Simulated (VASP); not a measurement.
# B3Au (I4/mmm) in VASP: single point with PBE

Aim: the single point of B3Au with PBE.

Everything below comes from runs of VASP 6.6.1. Logs are shortened: lines on timing, memory, paths and dates and some standing lists are left out, and cuts for length are marked.

### 1 The cell of the first run

The structure is tetragonal, space group I4/mmm (No. 139). Conventional cell: a = 3.443 Å, b = 3.443 Å, c = 7.317 Å, α = 90.00°, β = 90.00°, γ = 90.00°. Within 3.2 Å of B (site symmetry -4m2) lie 8 B at 2.43 to 2.51 Å and 4 Au at 2.51 Å. Within 3.2 Å of B (site symmetry 4/mmm) lie 4 Au at 2.43 Å and 8 B at 2.51 Å. Within 3.2 Å of Au (site symmetry 4/mmm) lie 12 B at 2.43 to 2.51 Å.

### 2 Single point, PBE (Al replaced by B, lengths x 0.867, strained)

The input, INCAR:

```
ALGO = Normal
EDIFF = 1E-6
ENCUT = 520
GGA = PE
ISIF = 2
ISMEAR = 0
LASPH = T
LCHARG = F
LREAL = F
LWAVE = F
NBANDS = 18
NELM = 100
PREC = Accurate
SIGMA = 0.1
```

The input, KPOINTS:

```
k-points
0
Gamma
  18 18 18
```

The input, POSCAR:

```
B3Au
1.0
   -1.7212514678      1.7212514678      3.6584566928
    1.7212514678     -1.7212514678      3.6584566928
    1.7212514678      1.7212514678     -3.6584566928
B Au
3 1
Direct
    0.7500000000      0.2500000000      0.5000000000
    0.2500000000      0.7500000000      0.5000000000
    0.5000000000      0.5000000000      0.0000000000
    0.0000000000      0.0000000000      0.0000000000
```

Potentials or basis: VASP PAW PBE potentials, release 64 (B, Au).

Started as:

```bash
cat potpaw_PBE.64/B/POTCAR potpaw_PBE.64/Au/POTCAR > POTCAR
mpirun -np 1 vasp_std > vasp.out
```

OUTCAR:

```text
EDIFF = 1E-6
   ENCUT = 520
   GGA = PE
   ISIF = 2
   ISMEAR = 0
   LASPH = T
   LREAL = F
   NELM = 100
   PREC = Accurate

 ion  position               nearest neighbor table
   1  0.750  0.250  0.500-   4 2.51   4 2.51   4 2.51   4 2.51
   2  0.250  0.750  0.500-   4 2.51   4 2.51   4 2.51   4 2.51
   3  0.500  0.500  0.000-   4 2.43   4 2.43   4 2.43   4 2.43
   4  0.000  0.000  0.000-   3 2.43   3 2.43   3 2.43   3 2.43   2 2.51   1 2.51   2 2.51   2 2.51
                             1 2.51   1 2.51   2 2.51   1 2.51

  LATTYP: Found a body centered tetragonal cell.
 ALAT       =     3.4425029356
 C/A-ratio  =     2.1254632233

  Lattice vectors:

 A1 = (  -1.7212514678,   1.7212514678,   3.6584566928)
 A2 = (   1.7212514678,  -1.7212514678,   3.6584566928)
 A3 = (   1.7212514678,   1.7212514678,  -3.6584566928)

Analysis of symmetry for initial positions (statically):
=====================================================================
 Subroutine PRICEL returns:
 Original cell was already a primitive cell.

 Routine SETGRP: Setting up the symmetry group for a
 body centered tetragonal supercell.

 Subroutine GETGRP returns: Found 16 space group operations
 (whereof 16 operations were pure point group operations)
 out of a pool of 16 trial point group operations.

The static configuration has the point symmetry D_4h.

Analysis of symmetry for dynamics (positions and initial velocities):
=====================================================================
 Subroutine PRICEL returns:
 Original cell was already a primitive cell.

 Routine SETGRP: Setting up the symmetry group for a
 body centered tetragonal supercell.

 Subroutine GETGRP returns: Found 16 space group operations
 (whereof 16 operations were pure point group operations)
 out of a pool of 16 trial point group operations.

The dynamic configuration has the point symmetry D_4h.

 Subroutine INISYM returns: Found 16 space group operations
 (whereof 16 operations are pure point group operations),
 and found     1 'primitive' translations

----------------------------------------------------------------------------------------

                                     Primitive cell

[... 86 lines left out ...]
   ISTART =      0    job   : 0-new  1-cont  2-samecut
   ICHARG =      2    charge: 1-file 2-atom 10-const
   ISPIN  =      1    spin polarized calculation?
   LNONCOLLINEAR =      F non collinear calculations
   LSORBIT =      F    spin-orbit coupling
   LASPH  =      T    aspherical Exc in radial PAW
   ENCUT  =  520.0 eV  38.22 Ry    6.18 a.u.   8.17  8.17  8.17*2*pi/ulx,y,z
   NELM   =    100;   NELMIN=  2; NELMDL= -5     # of ELM steps
   EDIFF  = 0.1E-05   stopping-criterion for ELM
   LREAL  =      F    real-space projection
   EDIFFG = 0.1E-04   stopping-criterion for IOM
   NSW    =      0    number of steps for IOM
   IBRION =     -1    ionic relax: 0-MD 1-quasi-New 2-CG
   NFREE  =      0    steps in history (QN), initial steepest desc. (CG)
   ISIF   =      2    stress and relaxation
   ISYM   =      2    0-nonsym 1-usesym 2-fastsym
   POTIM  = 0.5000    time-step for ionic-motion
   TEBEG  =    0.0;   TEEND  =   0.0 temperature during run
   PSTRESS=    0.0 pullay stress
   NELECT =      20.0000    total number of electrons
   NUPDOWN=      -1.0000    fix difference up-down
   EMIN   =  10.00;   EMAX   =-10.00  energy-range for DOS
   EFERMI =   0.00;   METHOD = LEGACY
   ISMEAR =     0;   SIGMA  =   0.10  broadening in eV -4-tet -1-fermi 0-gaus
   EFERMI_NEDOS =   21; number of points for ismear=-14 and -15
   IALGO  =     38    algorithm
   IMIX   =      4    mixing-type and parameters
     AMIX     =   0.40;   BMIX     =  1.00
     AMIX_MAG =   1.60;   BMIX_MAG =  1.00
  volume/ion in A,a.u.               =      10.84        73.14
  Fermi-wavevector in a.u.,A,eV,Ry     =   1.264938  2.390387 21.770256  1.600069
  Thomas-Fermi vector in A             =   2.398217
   LORBIT       =      0    0 simple, 1 ext, 2 COOP (PROOUT), +10 PAW based schemes
   GGA     = PE    functional components
   LHFCALC =     F    Hartree Fock is set to
   AEXX    =    0.0000 exact exchange contribution
   IVDW    =     0    specifies the selected vdW correction
   LEPSILON=     F    determine dielectric tensor
   LRPA    =     F    only Hartree local field effects (RPA)
 non-spin polarized calculation
 Gauss-broadening in eV      SIGMA  =   0.10
  energy-cutoff  :      520.00
  volume of cell :       43.36
 maximum number of plane-waves:      1184
 NGX is ok and might be reduce to    36
   NGX = 17   NGY = 17   NGZ = 17

 number of electron      20.0000000 magnetization

 Free energy of the ion-electron system (eV)
  ---------------------------------------------------
  ext. energy  EPLUGINS =         0.00000000
  ---------------------------------------------------
  free energy    TOTEN  =       -15.54110141 eV

  energy without entropy =      -15.53320896  energy(sigma->0) =      -15.53715518

 E-fermi :   7.8783     XC(G=0): -11.9522

 val. band max:        7.8755856862   @ k =  -0.2778  -0.2778   0.2778
 cond. band min:       7.8844185165   @ k =  -0.2778   0.2778   0.2778
 fundamental gap:      0.0088328303
 Fermi energy:         7.8782921097

 k-point     1 :       0.0000    0.0000    0.0000
  band No.  band energies     occupation
      1      -5.6742      2.00000
      2       0.5813      2.00000
      3       0.7850      2.00000
      4       1.3780      2.00000
      5       1.3780      2.00000
      6       2.5279      2.00000
[... 481 lines left out ...]
      5       1.5070      2.00000
      6       1.8339      2.00000
[... 10 lines left out ...]
     17      13.7488      0.00000
     18      14.8471      0.00000

 [... further k-points ...]
[... 5 lines left out ...]
  --------------------------------------------------------------------------------------
  -------------------------------------------------------------------------------------
  Total       -1.9061396     -1.9061396     -4.2868085      0.0000000      0.0000000      0.0000000
  in kB      -70.4399009    -70.4399009   -158.4156609      0.0000000      0.0000000      0.0000000
  external PRESSURE =     -99.7651543 kB  Pullay stress =       0.0000000 kB

 VOLUME and BASIS-vectors are now :
 -----------------------------------------------------------------------------
  energy-cutoff  :      520.00
  volume of cell :       43.36
      direct lattice vectors                 reciprocal lattice vectors
    -1.721251468  1.721251468  3.658456693     0.000000000  0.290486317  0.136669651
     1.721251468 -1.721251468  3.658456693     0.290486317  0.000000000  0.136669651
     1.721251468  1.721251468 -3.658456693     0.290486317  0.290486317  0.000000000

 POSITION                                       TOTAL-FORCE (eV/Angst)
 -----------------------------------------------------------------------------------
      0.00000      1.72125      1.82923         0.000000      0.000000     -0.000000
      1.72125      0.00000      1.82923        -0.000000     -0.000000      0.000000
      0.00000      0.00000      3.65846         0.000000     -0.000000      0.000000
      0.00000      0.00000      0.00000         0.000000     -0.000000      0.000000
 -----------------------------------------------------------------------------------
    total drift:                               -0.000000      0.000000      0.000000

  FREE ENERGIE OF THE ION-ELECTRON SYSTEM (eV)
  ---------------------------------------------------
  free  energy   TOTEN  =       -15.5411014066 eV

  energy  without entropy=      -15.5332089582  energy(sigma->0) =      -15.53715518
```

OSZICAR:

```text
N       E                     dE             d eps       ncg     rms          rms(c)
DAV:   1     0.688754880745E+02    0.68875E+02   -0.94553E+03 17632   0.101E+03
DAV:   2    -0.151202197572E+02   -0.83996E+02   -0.79440E+02 21990   0.200E+02
DAV:   3    -0.176835340844E+02   -0.25633E+01   -0.25128E+01 19502   0.313E+01
DAV:   4    -0.176983010795E+02   -0.14767E-01   -0.14740E-01 18456   0.244E+00
DAV:   5    -0.176983638327E+02   -0.62753E-04   -0.62751E-04 18610   0.183E-01    0.156E+01
DAV:   6    -0.160622676890E+02    0.16361E+01   -0.16032E+01 17546   0.353E+01    0.191E+01
DAV:   7    -0.155922677049E+02    0.47000E+00   -0.13069E+00 17492   0.122E+01    0.893E+00
DAV:   8    -0.155582949176E+02    0.33973E-01   -0.35612E-01 17816   0.565E+00    0.141E+00
DAV:   9    -0.155413436993E+02    0.16951E-01   -0.52275E-02 17552   0.236E+00    0.326E-01
DAV:  10    -0.155411770941E+02    0.16661E-03   -0.24528E-03 17734   0.340E-01    0.132E-01
DAV:  11    -0.155411029559E+02    0.74138E-04   -0.21865E-04 18144   0.143E-01    0.647E-02
DAV:  12    -0.155411033233E+02   -0.36739E-06   -0.15702E-05 18516   0.304E-02    0.155E-02
DAV:  13    -0.155411020246E+02    0.12987E-05   -0.43004E-07  8744   0.586E-03    0.460E-03
DAV:  14    -0.155411014066E+02    0.61804E-06   -0.90764E-07  9150   0.948E-03
   1 F= -.15541101E+02 E0= -.15537155E+02  d E =-.789245E-02
```

stdout:

```text
POSCAR found type information on POSCAR B Au
 POSCAR found :  2 types and       4 ions
 scaLAPACK will be used
 LDA part: xc-table for (Slater+PW92), standard interpolation
 POSCAR, INCAR and KPOINTS ok, starting setup
 FFT: planning ... GRIDC
 FFT: planning ... GRID_SOFT
 FFT: planning ... GRID
 WAVECAR not read
 entering main loop
```

It took 7.5 min on 1 thread of Intel Xeon Platinum 8259CL at 2.50GHz (Skylake/Cascade Lake), shared host; peak memory 0.48 GiB.

What came out:

```yaml
Free_energy: -15.5411 eV
Pressure: -10.0 GPa
Band_gap_on_the_k_mesh: zero (band 10 reaches 9.71 eV, above the bottom of band 11 at 6.77 eV)
```

Caveat: the cell differs from its parent crystal (Al replaced by B, lengths x 0.867, strained); spin-orbit coupling is left out, which moves the levels of the heavy elements.
